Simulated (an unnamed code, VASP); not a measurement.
# NiTe2: VASP beside the unnamed code, part 2 of 3

One calculation is typed for both programs; each brings its own data sets and cutoff. How far apart do they land?

VASP 6.6.1 and the unnamed code.

So far. Step 2 (unnamed code: single point, r2SCAN): The run ends at a pressure of -0.73 GPa, with forces up to 0.29 eV/Å.

The database entry behind the starting cell is an old determination (1938), so it need not match the best structure at ambient conditions.

### Step 3. VASP: single point, r2SCAN

Level of this step: r2SCAN, spin-polarised from a ferromagnetic start (one magnetic atom a cell); plane waves and PAW (Ni, Te) (VASP).

The same cell, functional, mesh and smearing now go to VASP, with its own data sets and cutoff.

Lines of VASP's logs that name or quote its potential files are left out.

INCAR

```
SYSTEM = NiTe2
PREC = Accurate
ENCUT = 400
EDIFF = 1E-06
NELM = 100
ISMEAR = -1
SIGMA = 0.05
LREAL = .FALSE.
ALGO = Normal
METAGGA = R2SCAN
LASPH = .TRUE.
NBANDS = 19
ISPIN = 2
MAGMOM = 1 0 0
LMAXMIX = 4
LORBIT = 11
LWAVE = .FALSE.
LCHARG = .TRUE.
ISIF = 2
LELF = .TRUE.
LVHAR = .TRUE.
```

POSCAR

```
NiTe2
1.0
    3.8690000000      0.0000000000      0.0000000000
   -1.9345000000      3.3506522872      0.0000000000
    0.0000000000      0.0000000000      5.3080000000
Ni Te
1 2
Direct
    0.0000000000      0.0000000000      0.0000000000
    0.3333333333      0.6666666667      0.2500000000
    0.6666666667      0.3333333333      0.7500000000
```

KPOINTS

```
Automatic mesh
0
Gamma
6 6 4
0 0 0
```

The projector-augmented-wave data sets are Ni and Te (PBE family, release 64).

Launch:

```
mpirun -np 4 vasp_std
```

Numbers of over 12 decimals in the logs are rounded to 6 here.

The program printed:

```text
[banner, memory and clock lines left out]
running    4 mpi-ranks, on    1 nodes
 distrk:  each k-point on    4 cores,    1 groups
 distr:  one band on    1 cores,    4 groups

 POSCAR found type information on POSCAR NiTe
 POSCAR found :  2 types and       3 ions
|                                                                             |
|               ----> ADVICE to this user running VASP <----                  |
|                                                                             |
|     You enforced a specific xc type in the INCAR file but a different       |
|     [... a line on the potential file left out ...]
|     I HOPE YOU KNOW WHAT YOU ARE DOING!                                     |
|                                                                             |

 LDA part: xc-table for (None), standard interpolation
|                                                                             |
|           W    W    AA    RRRRR   N    N  II  N    N   GGGG   !!!           |
|           W    W   A  A   R    R  NN   N  II  NN   N  G    G  !!!           |
|           W    W  A    A  R    R  N N  N  II  N N  N  G       !!!           |
|           W WW W  AAAAAA  RRRRR   N  N N  II  N  N N  G  GGG   !            |
|           WW  WW  A    A  R   R   N   NN  II  N   NN  G    G                |
|           W    W  A    A  R    R  N    N  II  N    N   GGGG   !!!           |
|                                                                             |
|     The number of bands has been changed from the values supplied in        |
|     The orbitals not found in the WAVECAR file will be initialized with     |
|     random numbers, which is usually adequate. For correlated               |
|     calculations, however, you should redo the groundstate calculation.     |
|     I found NBANDS = 19. Now, NBANDS = 20.                                  |
|                                                                             |

 POSCAR, INCAR and KPOINTS ok, starting setup
 FFT: planning ... GRIDC
 FFT: planning ... GRID_SOFT
 FFT: planning ... GRID
 WAVECAR not read
 entering main loop
       N       E                     dE             d eps       ncg     rms          rms(c)
DAV:   1     0.507977096346E+02    0.50798E+02   -0.75784E+03  1944   0.828E+02
DAV:   2    -0.602137780456E+02   -0.11101E+03   -0.10538E+03  2048   0.198E+02
DAV:   3    -0.673645249687E+02   -0.71507E+01   -0.70283E+01  2360   0.575E+01
DAV:   4    -0.675059871249E+02   -0.14146E+00   -0.14134E+00  2304   0.798E+00
DAV:   5    -0.675102492963E+02   -0.42622E-02   -0.42620E-02  2344   0.146E+00    0.140E+01
DAV:   6    -0.688026442118E+02   -0.12924E+01   -0.36938E+01  2188   0.105E+02    0.228E+01
DAV:   7    -0.636455474740E+02    0.51571E+01   -0.68167E+00  2432   0.581E+01    0.675E+00
DAV:   8    -0.635631267616E+02    0.82421E-01   -0.25427E+00  2536   0.279E+01    0.483E+00
DAV:   9    -0.634722685745E+02    0.90858E-01   -0.48681E-01  2468   0.961E+00    0.134E+00
DAV:  10    -0.634733416031E+02   -0.10730E-02   -0.39910E-02  2844   0.244E+00    0.612E-01
DAV:  11    -0.634744504724E+02   -0.11089E-02   -0.37726E-03  2228   0.418E-01    0.317E-01
DAV:  12    -0.634746407977E+02   -0.19033E-03   -0.29410E-04  2260   0.168E-01    0.160E-01
DAV:  13    -0.634745117004E+02    0.12910E-03   -0.20239E-04  2292   0.232E-01    0.660E-02
DAV:  14    -0.634744919897E+02    0.19711E-04   -0.97202E-05  2756   0.129E-01    0.217E-02
DAV:  15    -0.634744967298E+02   -0.47401E-05   -0.20300E-05  2940   0.430E-02    0.117E-02
DAV:  16    -0.634745001321E+02   -0.34023E-05   -0.57522E-06  1636   0.317E-02    0.109E-02
DAV:  17    -0.634745028608E+02   -0.27287E-05   -0.69875E-06  1808   0.347E-02    0.944E-03
DAV:  18    -0.634745061042E+02   -0.32434E-05   -0.14662E-05  2368   0.526E-02    0.678E-03
DAV:  19    -0.634745088668E+02   -0.27626E-05   -0.19975E-05  2604   0.604E-02    0.418E-03
DAV:  20    -0.634745105751E+02   -0.17083E-05   -0.19237E-05  2680   0.576E-02    0.201E-03
DAV:  21    -0.634745116264E+02   -0.10513E-05   -0.35702E-06  1692   0.199E-02    0.258E-03
DAV:  22    -0.634745118589E+02   -0.23257E-06   -0.22974E-07  1044   0.370E-03
   1 F= -.63474512E+02 E0= -.63467909E+02  d E =-.132050E-01  mag=     0.0863
```

Parts of OUTCAR (step 3):

```text
ion  position               nearest neighbor table
   1  0.000  0.000  0.000-   2 2.60   3 2.60   2 2.60   3 2.60   3 2.60   2 2.60
   2  0.333  0.667  0.250-   1 2.60   1 2.60   1 2.60   3 3.47   3 3.47   3 3.47   3 3.47   3 3.47
                             3 3.47
   3  0.667  0.333  0.750-   1 2.60   1 2.60   1 2.60   2 3.47   2 3.47   2 3.47   2 3.47   2 3.47
                             2 3.47

  LATTYP: Found a hexagonal cell.
 ALAT       =     3.8690000000
 C/A-ratio  =     1.3719307315

 Subroutine GETGRP returns: Found 12 space group operations
 (whereof 12 operations were pure point group operations)

The static configuration has the point symmetry D_3d.

 Found     24 irreducible k-points:

   k-points           NKPTS =     24   k-points in BZ     NKDIM =     24   number of bands    NBANDS=     20

   dimension x,y,z NGX =    28 NGY =   28 NGZ =   36
   dimension x,y,z NGXF=    56 NGYF=   56 NGZF=   72

   ENCUT  =  400.0 eV  29.40 Ry    5.42 a.u.   6.31  6.31  8.66*2*pi/ulx,y,z

   NELECT =      22.0000    total number of electrons

 k-points in reciprocal lattice and weights: Automatic mesh
   0.00000000  0.00000000  0.00000000       0.007
   0.16666667  0.00000000  0.00000000       0.042
   0.33333333  0.00000000  0.00000000       0.042
   0.50000000  0.00000000  0.00000000       0.021
   0.16666667  0.16666667  0.00000000       0.042
   0.33333333  0.16666667  0.00000000       0.083
   0.33333333  0.33333333  0.00000000       0.014
   0.00000000  0.00000000  0.25000000       0.014
   0.16666667  0.00000000  0.25000000       0.042
[...]
0.33333333  0.16666667  0.50000000       0.083
   0.33333333  0.33333333  0.50000000       0.014

 average (electrostatic) potential at core
       1 -89.0131       2 -91.9334       3 -91.9334

 E-fermi :   7.9659

 spin component 1
 k-point     1 :       0.0000    0.0000    0.0000
  band No.  band energies     occupation
    ...
      4       4.1305      1.00000
      5       4.1305      1.00000
      6       5.5477      1.00000
      7       5.5478      1.00000
      8       5.9913      1.00000
      9       8.1336      0.03378
     10       8.1336      0.03378
     11       8.7672      0.00000
     12       8.7672      0.00000
     13      10.2711      0.00000
    ...

 k-point     2 :       0.1667    0.0000    0.0000
  band No.  band energies     occupation
    ...
      6       5.2460      1.00000
      7       5.4296      1.00000
      8       5.8240      1.00000
      9       6.4493      1.00000
     10       7.0808      1.00000
     11       8.0497      0.15769
     12       9.5035      0.00000
     13       9.8904      0.00000
     14      12.8021      0.00000
     15      14.1908      0.00000
    ...

 k-point     3 :       0.3333    0.0000    0.0000
  band No.  band energies     occupation
    ...
      7       5.1503      1.00000
      8       5.4585      1.00000
      9       5.9665      1.00000
     10       6.0637      1.00000
     11       6.5547      1.00000
     12       8.6170      0.00000
     13       9.8359      0.00000
     14      11.7645      0.00000
     15      14.4787      0.00000
     16      14.6100      0.00000
    ...

 k-point     4 :       0.5000    0.0000    0.0000
  band No.  band energies     occupation
    ...
      8       4.8504      1.00000
      9       5.6846      1.00000
     10       5.7351      1.00000
     11       5.9870      1.00000
     12       7.8409      0.92421
     13       9.8819      0.00000
     14      11.4468      0.00000
     15      14.1264      0.00000
     16      14.1662      0.00000
     17      14.4367      0.00000
    ...

 k-point     5 :       0.1667    0.1667    0.0000
  band No.  band energies     occupation
    ...
      6       4.4023      1.00000
      7       5.1231      1.00000
      8       5.6677      1.00000
      9       5.9012      1.00000
     10       6.0685      1.00000
     11       8.1067      0.05652
     12       8.4379      0.00008
     13       9.3022      0.00000
     14      12.7490      0.00000
     15      13.9381      0.00000
    ...

 k-point     6 :       0.3333    0.1667    0.0000
  band No.  band energies     occupation
    ...
      8       5.3886      1.00000
      9       5.7067      1.00000
     10       5.8238      1.00000
     11       6.7268      1.00000
     12       7.8485      0.91283
     13       8.6401      0.00000
     14      11.9591      0.00000
     15      13.2437      0.00000
     16      15.8982      0.00000
     17      16.8346      0.00000
    ...

  Total       -0.3981457     -0.3981457     -0.4485028     -0.0000000      0.0000000      0.0000000
  in kB       -9.2702952     -9.2702952    -10.4427951     -0.0000000      0.0000000      0.0000000
  external PRESSURE =      -9.6611285 kB  Pullay stress =       0.0000000 kB

  energy-cutoff  :      400.00
  volume of cell :       68.81
      direct lattice vectors                 reciprocal lattice vectors
     3.869000000  0.000000000  0.000000000     0.258464720  0.149224675  0.000000000
    -1.934500000  3.350652287  0.000000000     0.000000000  0.298449351  0.000000000
     0.000000000  0.000000000  5.308000000     0.000000000  0.000000000  0.188394876

 POSITION                                       TOTAL-FORCE (eV/Angst)
 -----------------------------------------------------------------------------------
      0.00000      0.00000      0.00000        -0.000000      0.000000      0.000000
     -0.00000      2.23377      1.32700        -0.000000      0.000000     -0.278129
      1.93450      1.11688      3.98100         0.000000     -0.000000      0.278129
 -----------------------------------------------------------------------------------
    total drift:                               -0.000000     -0.000000     -0.000000

  FREE ENERGIE OF THE ION-ELECTRON SYSTEM (eV)
  ---------------------------------------------------
  free  energy   TOTEN  =       -63.4745118589 eV

  energy  without entropy=      -63.4613068294  energy(sigma->0) =      -63.46790934

 total charge
# of ion       s       p       d       tot
------------------------------------------
    1        0.439   0.504   8.382   9.325
    2        1.406   1.900   0.060   3.366
    3        1.406   1.900   0.060   3.366
--------------------------------------------------
tot          3.250   4.305   8.502  16.057

 magnetization (x)
# of ion       s       p       d       tot
------------------------------------------
    1        0.000  -0.001   0.081   0.080
    2        0.002  -0.002   0.000  -0.000
    3        0.002  -0.002   0.000  -0.000
--------------------------------------------------
tot          0.003  -0.005   0.081   0.079

[... 6 further parts left out ...]
```

With spin, VASP writes an ELF for each channel.

### Step 4. Comparison

Known differences besides the potentials themselves: VASP keeps PBE cores, the unnamed code makes them for the functional; the data sets hold 50 valence electrons in the unnamed code (default PAW (the set named soft_2) files) and 22 in VASP; the cutoff is 500 eV in the unnamed code and 400 eV in VASP; site moments are counted in spheres of each program's own size. Total energies have different zeros and are not compared.

Compared:

| quantity | unnamed code | VASP | difference |
| --- | --- | --- | --- |
| pressure (GPa) | -0.73 | -0.97 | +0.23 |
| pressure without the unnamed code's Pulay correction (GPa) | -0.79 | -0.97 | +0.18 |
| total moment (μB) | 0.11 | 0.09 | +0.03 |
| moment on Ni1 (μB) | 0.11 | 0.08 | +0.03 |

Forces (eV/Å; atoms numbered as in POSCAR):

| atom | unnamed code x, y, z | VASP x, y, z |
| --- | --- | --- |
| Ni1 | 0.000, 0.000, 0.000 | 0.000, 0.000, 0.000 |
| Te2 | 0.000, 0.000, -0.291 | 0.000, 0.000, -0.278 |
| Te3 | 0.000, 0.000, 0.291 | 0.000, 0.000, 0.278 |

The forces differ by 5.9 meV/Å r.m.s., which is 4.5 % of the r.m.s. force of 0.13 eV/Å (both taken over all components). The unnamed code's pressure holds a Pulay correction of 0.06 GPa; VASP's holds none.

### Step 5. What the set-up changes

Further runs change the set-up of one program: the unnamed code's method, potentials or start, or VASP's data sets, cutoff or form of LDA. The table gives the unnamed code less VASP for each quantity, since a change that brings one quantity closer may part another.

| run | r.m.s. force difference (meV/Å) | pressure (GPa) | total moment (μB) |
| --- | --- | --- | --- |
| as above | 5.9 | 0.23 | 0.027 |
| unnamed code's all-electron LAPW method | 6.1 | 0.25 | 0.047 |

The further unnamed-code run took 83 s on 2 threads of Arm Neoverse V1, shared host.

### Step 6. The unnamed code: band structure, r2SCAN

A single point gives forces, pressure and levels at one fixed geometry, so differences don't come from the geometry; what else differs is listed under the comparison. The cell compared in this pair holds 74.32 Å³, against 68.81 Å³ for the pair before.

The cell is taken from a series of VASP runs on this material, whose earlier steps may have relaxed, scaled or displaced it; both programs get it as it stands.

input.yaml

```yaml
crystal:
  lattice:
    - [3.9695381626, 0.0, 0.0]
    - [-1.9847690813, 3.4377208901, 0.0]
    - [0.0, 0.0, 5.445931395]
  atoms:
    - { symbol: Ni, position: [0.0, 0.0, 0.0], spin: 1.0 }
    - { symbol: Te, position: [0.3333333333, 0.6666666667, 0.25] }
    - { symbol: Te, position: [0.6666666667, 0.3333333333, 0.75] }
hamiltonian:
  xc: r2scan
  pseudopotentials: { kind: paw }
magnetization:
  spin_polarized: true
kpoints:
  mp_grid: { grid: [9, 9, 6] }
  band_path:
    path:
      - [0.0, 0.0, 0.0]
      - [0.13333, 0.0, 0.0]
      - [0.3, 0.0, 0.0]
      - [0.46667, 0.0, 0.0]
      - [0.46667, 0.06667, 0.0]
      - [0.41111, 0.17778, 0.0]
      - [0.35556, 0.28889, 0.0]
      - [0.28889, 0.28889, 0.0]
      - [0.17778, 0.17778, 0.0]
      - [0.06667, 0.06667, 0.0]
      - [0.0, 0.0, 0.03333]
      - [0.0, 0.0, 0.2]
      - [0.0, 0.0, 0.36667]
      - [0.0, 0.0, 0.5]
      - [0.16667, 0.0, 0.5]
      - [0.3, 0.0, 0.5]
      - [0.46667, 0.0, 0.5]
      - [0.46667, 0.06667, 0.5]
      - [0.41111, 0.17778, 0.5]
      - [0.35556, 0.28889, 0.5]
      - [0.28889, 0.28889, 0.5]
      - [0.17778, 0.17778, 0.5]
      - [0.06667, 0.06667, 0.5]
      - [0.5, 0.0, 0.46667]
      - [0.5, 0.0, 0.3]
      - [0.5, 0.0, 0.13333]
      - [0.33333, 0.33333, 0.0]
      - [0.33333, 0.33333, 0.16667]
      - [0.33333, 0.33333, 0.33333]
      - [0.33333, 0.33333, 0.5]
    npoints: 1
scf:
  occupations: { method: fermi_dirac, width: 0.05 }
  n_extra_bands: 9
output:
  forces: true
  stress: true
  eigenvalues: true
```

Launch:

```
dft run input.yaml --threads 2 --pin off --max-ram 4608MiB --backend cpu --events-out ev --progress --plain --runs-dir out
```

The program printed:

```text
[...]
Crystal: 3 atoms, lattice volume = 74.316 Å³
Basis set: ecut = 500 eV, 1897 PW (Γ), exchange–correlation on 120×120×160 points (64 copies of the dense FFT grid, shifted against one another)
Bands: 34, of which v1, the nominal top of the filled ones, is band 25 counted from 1 (24 counted from 0)
Symmetry: 12 space group operations
[...]
k-point 1 ↑: bands = [... 21 lower, 8.8693, 10.6800, 10.6800, 11.5934, 11.5934, 12.1115, 14.9951, 16.4129, ... 5 higher]
  k-point 2 ↑: bands = [... 21 lower, 8.8929, 10.4386, 10.4386, 10.7193, 11.8974, 11.8974, 15.4275, 16.6215, ... 5 higher]
  k-point 61 ↓: bands = [... 21 lower, 8.6346, 8.7415, 8.9836, 8.9836, 12.6851, 12.6851, 17.6611, 17.8052, ... 5 higher]
[key lines of the parts left out:]
SCF converged after 24 iterations
Magnetization: 0.2542 μB (25.1271 up, 24.8729 down)
Free energy (F): -19835.487724 eV
Fermi energy:    10.697549 eV
P = ⅓ Tr σ = -5.4369 GPa (-54.369 kbar)
```

Elapsed: 61 s, on 2 threads of Arm Neoverse V1, shared host; peak memory 0.73 GiB; 2 min of CPU time.

(Continued in part 3 of 3.)

[Lines on the potential files, build, host, timing and source positions are cut from VASP's logs without a mark.]

[Logs are printed without paths, hosts, clocks, repeated set-up lines and the standing remarks that a program may print on its own settings, such as how far it seeks lower states.]

[Hosts, paths, dates, database ids (printed as entryN), source tags and the programs' standing remarks are cut or masked in the printed files.]
